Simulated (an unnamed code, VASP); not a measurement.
# Cross-check of ZrS2 between VASP and the unnamed code, part 2 of 2

One calculation is typed for both programs; each brings its own data sets. How far apart do they land? The cell is taken from a series of runs on this material, whose earlier steps may have relaxed, scaled, displaced or heated it; both programs get it as it stands.

VASP 6.6.1 and the unnamed code.

So far: Starting point; VASP: zone-centre phonons, PBE.

## (3) the unnamed code: zone-centre phonons, PBE

Level of this step: the unnamed code beside VASP: Kohn-Sham DFT, plane waves, PBE (unnamed code).

The unnamed code runs on its default PAW (the set named soft_2) files.

The same cell, functional and mesh now go to the unnamed code, which takes its cutoff from its data sets.

Contents of input.yaml:

```yaml
crystal:
  lattice:
    - [3.6855567134, 0.0, 0.0]
    - [-1.8427783567, 3.1917857409, 0.0]
    - [0.0, 0.0, 6.7579650487]
  atoms:
    - { symbol: Zr, position: [0.0, 0.0, 0.0] }
    - { symbol: S, position: [0.6666666667, 0.3333333333, 0.7857230987] }
    - { symbol: S, position: [0.3333333333, 0.6666666667, 0.2142769013] }
kpoints:
  mp_grid: { grid: [9, 9, 4] }
hamiltonian:
  xc: pbe
scf:
  occupations: { method: fixed }
output:
  eigenvalues: true
phonons:
  method: dfpt
```

The run is started by

```
dft run input.yaml --threads 8 --pin off --max-ram 14336MiB --backend cpu --events-out ev --progress --plain --runs-dir out
```

Numbers of over 12 decimals in the logs are rounded to 6 here.

What it wrote:

```text
Engine: dft, x86_64-unknown-linux-gnu
Pseudopotentials: kind: paw
Pseudopotential: Zr, paw, valence charge 12, recommended cutoff 420 eV (normal), Zr.paw
Pseudopotential: S, paw, valence charge 6, recommended cutoff 420 eV (normal), S.paw
Functional definition: PBE
  parameter kappa = 0.804
  parameter beta = 0.066725
  exchange = pbe_x(kappa = kappa, mu = beta*pi^2/3)
  correlation = pbe_c(beta = beta)
Crystal: 3 atoms, lattice volume = 79.497 Å³
Basis set: ecut = 420 eV, 1547 PW (Γ), exchange–correlation on 50×50×96 points (8 copies of the dense FFT grid, shifted against one another)
Bands: 16, of which v1, the nominal top of the filled ones, is band 12 counted from 1 (11 counted from 0)
Symmetry: 12 space group operations
k-points: 95 of 324 (irreducible under 2 space group operations, time reversal used)
Non-local potential: Zr, projectors of the file, l = 0: 3, l = 1: 2, l = 2: 2, l = 3: 2
Non-local potential: S, projectors of the file, l = 0: 2, l = 1: 2, l = 2: 2
PAW form: soft (Blöchl's): semilocal exchange-correlation on the pseudo side does not see the compensation charge
PAW one-centre angular grid: Zr, 590 points (default); XC on 64 Gauss nodes
PAW one-centre angular grid: S, 110 points (default); XC on 64 Gauss nodes
Initial density: superposition of atomic densities (neutral atoms: chi_scale 0, normalization atom), corrected by the library's trained network
Initial wavefunctions: pseudopotential atomic-orbital guess
Functional: x = pbe(κ = 0.804, μ = 0.219515), c = pbe(β = 0.066725)
SCF iter   1: F=—  HF=-5992.653485 eV  |F-HF|=—  |Δ(HF+E_count)|=         —  Δρ=1.23e-3  dr2=1.10e-3  ethr=1.77e-3  ⟨swp⟩=5.0  Hψ=7548  notcnv=0  defer=181
preconditioner: auto → Resta (q_TF=auto, 2.235 Å⁻¹)  ε∞=5.7  [insulator: Δε(μ)=1.158 eV  Ē_g=7.695 eV  n_scr=22 (ndim 8)  ℏωp=16.7 eV  f_vac=0.148  ε∞_Penn≈5.7]
SCF iter   2: F=—  HF=-5992.652882 eV  |F-HF|=—  |Δ(HF+E_count)|=   6.03e-4  Δρ=6.85e-4  dr2=2.61e-4  ethr=4.58e-6  ⟨swp⟩=2.0  Hψ=3606  notcnv=0  defer=188
SCF iter   3: F=—  HF=-5992.653102 eV  |F-HF|=—  |Δ(HF+E_count)|=   2.20e-4  Δρ=1.87e-4  dr2=9.67e-5  ethr=1.09e-6  ⟨swp⟩=2.0  Hψ=2267  notcnv=0  defer=187
SCF iter   4: F=—  HF=-5992.653110 eV  |F-HF|=—  |Δ(HF+E_count)|=   7.51e-6  Δρ=5.91e-5  dr2=9.62e-6  ethr=4.03e-7  ⟨swp⟩=2.3  Hψ=1928  notcnv=0  defer=10
SCF iter   5: F=—  HF=-5992.653115 eV  |F-HF|=—  |Δ(HF+E_count)|=   5.76e-6  Δρ=2.63e-5  dr2=8.44e-7  ethr=4.01e-8  ⟨swp⟩=2.0  Hψ=2096  notcnv=0
SCF iter   6: F=—  HF=-5992.653117 eV  |F-HF|=—  |Δ(HF+E_count)|=   1.20e-6  Δρ=8.07e-6  dr2=9.29e-8  ethr=3.52e-9  ⟨swp⟩=2.0  Hψ=2157  notcnv=0
SCF iter   7: F=—  HF=-5992.653117 eV  |F-HF|=—  |Δ(HF+E_count)|=   2.39e-8  Δρ=1.08e-6  dr2=1.44e-9  ethr=3.87e-10  ⟨swp⟩=2.0  Hψ=2090  notcnv=0
SCF iter   8: F=—  HF=-5992.653117 eV  |F-HF|=—  |Δ(HF+E_count)|=   1.60e-9  Δρ=3.38e-7  dr2=1.35e-10  ethr=6.01e-12  ⟨swp⟩=2.0  Hψ=2277  notcnv=0
SCF iter   9: F=-5992.653117 eV  HF=-5992.653117 eV  |F-HF|=2.73e-12  |Δ(HF+E_count)|=  1.84e-10  Δρ=6.44e-8  dr2=8.52e-12  ethr=1.00e-12  ⟨swp⟩=8.7  Hψ=8820  notcnv=0
SCF 1 converged in 9 iterations: F = -5992.653117 eV  dr2 = 8.52e-12
  greatest PAW one-centre occupation: 0.995 electrons in one spin orbital (limit 2), on the Zr atom at site 0 (counted from 0), in its partial waves of l = 0
DFPT response loops at Γ: preconditioner auto → Resta (q_TF=auto, 2.235 Å⁻¹)  ε∞=7.2 (no band partly filled); β = 1.00, the filter's whole step (`scf.mixing.beta` (0.50) is not read by the response loops at its default; to damp them type it under 1.00, their step now; it binds the ground state too); Broyden in place of MSR1
SCF converged after 9 iterations
Free energy (F): -5992.653117 eV
Harris-Foulkes:  -5992.653117 eV  (|F-HF|=2.73e-12)
Internal energy: -5992.653117 eV  (E = F + TS)
E sigma→0 (E₀):  -5992.653117 eV
Fermi energy:    5.008991 eV
--- Per-component energies (eV) ---
  E_band       = -210.509124
  E_kinetic    = 545.625555
  E_local      = -1710.212592  (includes V_loc(G=0)·N_el)
  E_nonlocal   = 134.498890
  E_hartree    = 637.544598
  E_xc         = -356.451814
  E_vxc        = -366.369525  (∫ρ·V_xc dr)
  E_paw        = -4153.774654  (= ΣΔE_a)
  E_vpaw       = -89.140760  (= ΣTr[D̂ρ^β])
  E_aug_tail   = 0.000027  (compensation charges beyond the density's cutoff)
  E_ewald      = -1089.883127
  E_smearing   = -0.000000  (= −TS)
  E_closure    = 0.000000  (closes the sum)
  Σ components = -5992.653117   (vs F -5992.653117, Δ=0.00e0)
--- Band table (eV; the first three rows and the last of 95) ---
  k-point 0: bands = [... 8 lower, 2.3976, 4.6121, 5.0090, 5.0090, 6.6953, 6.6953, 7.5127, 10.1883]
  k-point 1: bands = [... 8 lower, 2.4003, 4.2320, 4.9980, 4.9980, 6.6924, 6.6924, 7.6694, 10.2278]
  k-point 2: bands = [... 8 lower, 2.4031, 3.8550, 4.9872, 4.9872, 6.6895, 6.6895, 7.7819, 10.2679]
  k-point 94: bands = [... 8 lower, 2.7307, 3.0853, 3.0975, 4.1673, 7.2458, 7.5391, 8.5377, 9.7598]
--- Phonons (Γ-DFPT): 4 representative perturbations + reference, on 95 of 324 k-points (Σ response iterations 12) ---
  k mesh reduced under 2 symmetry operations, with k and −k counted as one. Each operation leaves every solved perturbation unchanged. A smaller set is not used because it would not reduce the number of displacements times k-points to solve
  ASR residual: 7.962e-5 → 0.000e0 eV/Å²; symmetrization residual: 6.113e-6 eV/Å²
  ASR residual per site (eV/Å²): 7.96e-5 7.91e-5 7.91e-5
  Γ frequencies (cm⁻¹): 0.00 0.00 0.00 144.80 144.80 242.60 242.60 304.02 319.23
  non-analytic LO–TO correction: not included (Born effective charges unavailable; polar crystals: no LO–TO splitting at Γ)
```

Run time: 3.3 s. Hardware: 8 threads of AMD EPYC 9R45 (Zen 5), shared host; peak memory 0.8 GiB.

## (4) Side by side

Known differences besides the potentials themselves: fixed occupations in the unnamed code, narrow Gaussian smearing in VASP; the cutoff is 420 eV in the unnamed code and 500 eV in VASP. Total energies have different zeros and are not compared.

The two programs side by side:

```tsv
quantity	unnamed code	VASP	difference
optical mode 1 to 2 (cm⁻¹)	144.8	144.7	+0.08 %
optical mode 3 to 4 (cm⁻¹)	242.6	242.8	-0.08 %
optical mode 5 (cm⁻¹)	304.0	304.4	-0.12 %
optical mode 6 (cm⁻¹)	319.2	319.9	-0.21 %
```

Modes are paired by rising frequency, not by their patterns, so a pair may set unlike modes beside each other; they are those without the splitting of longitudinal modes.

## (5) What came out

```yaml
r_m_s_difference_of_the_optical_zone_centre_modes_each_program_s_sorted_by_frequency_zone_centre_phonons_pbe: 0.34 cm⁻¹
```

What this shows: The r.m.s. difference of the optical zone-centre modes, each program's sorted by frequency is 0.34 cm⁻¹ (zone-centre phonons, PBE). Such differences can come from data sets, numerical settings and the points named under the comparisons, not from the functional's error against experiment.

[Lines on the potential files, build, host, timing and source positions are cut from VASP's logs without a mark.]

[Logs are printed without paths, hosts, clocks, repeated set-up lines and the standing remarks that a program may print on its own settings, such as how far it seeks lower states.]

[Hosts, paths, dates, database ids (printed as entryN), source tags and the programs' standing remarks are cut or masked in the printed files.]

[VASP runs that did not converge can be left out without a line of their own.]
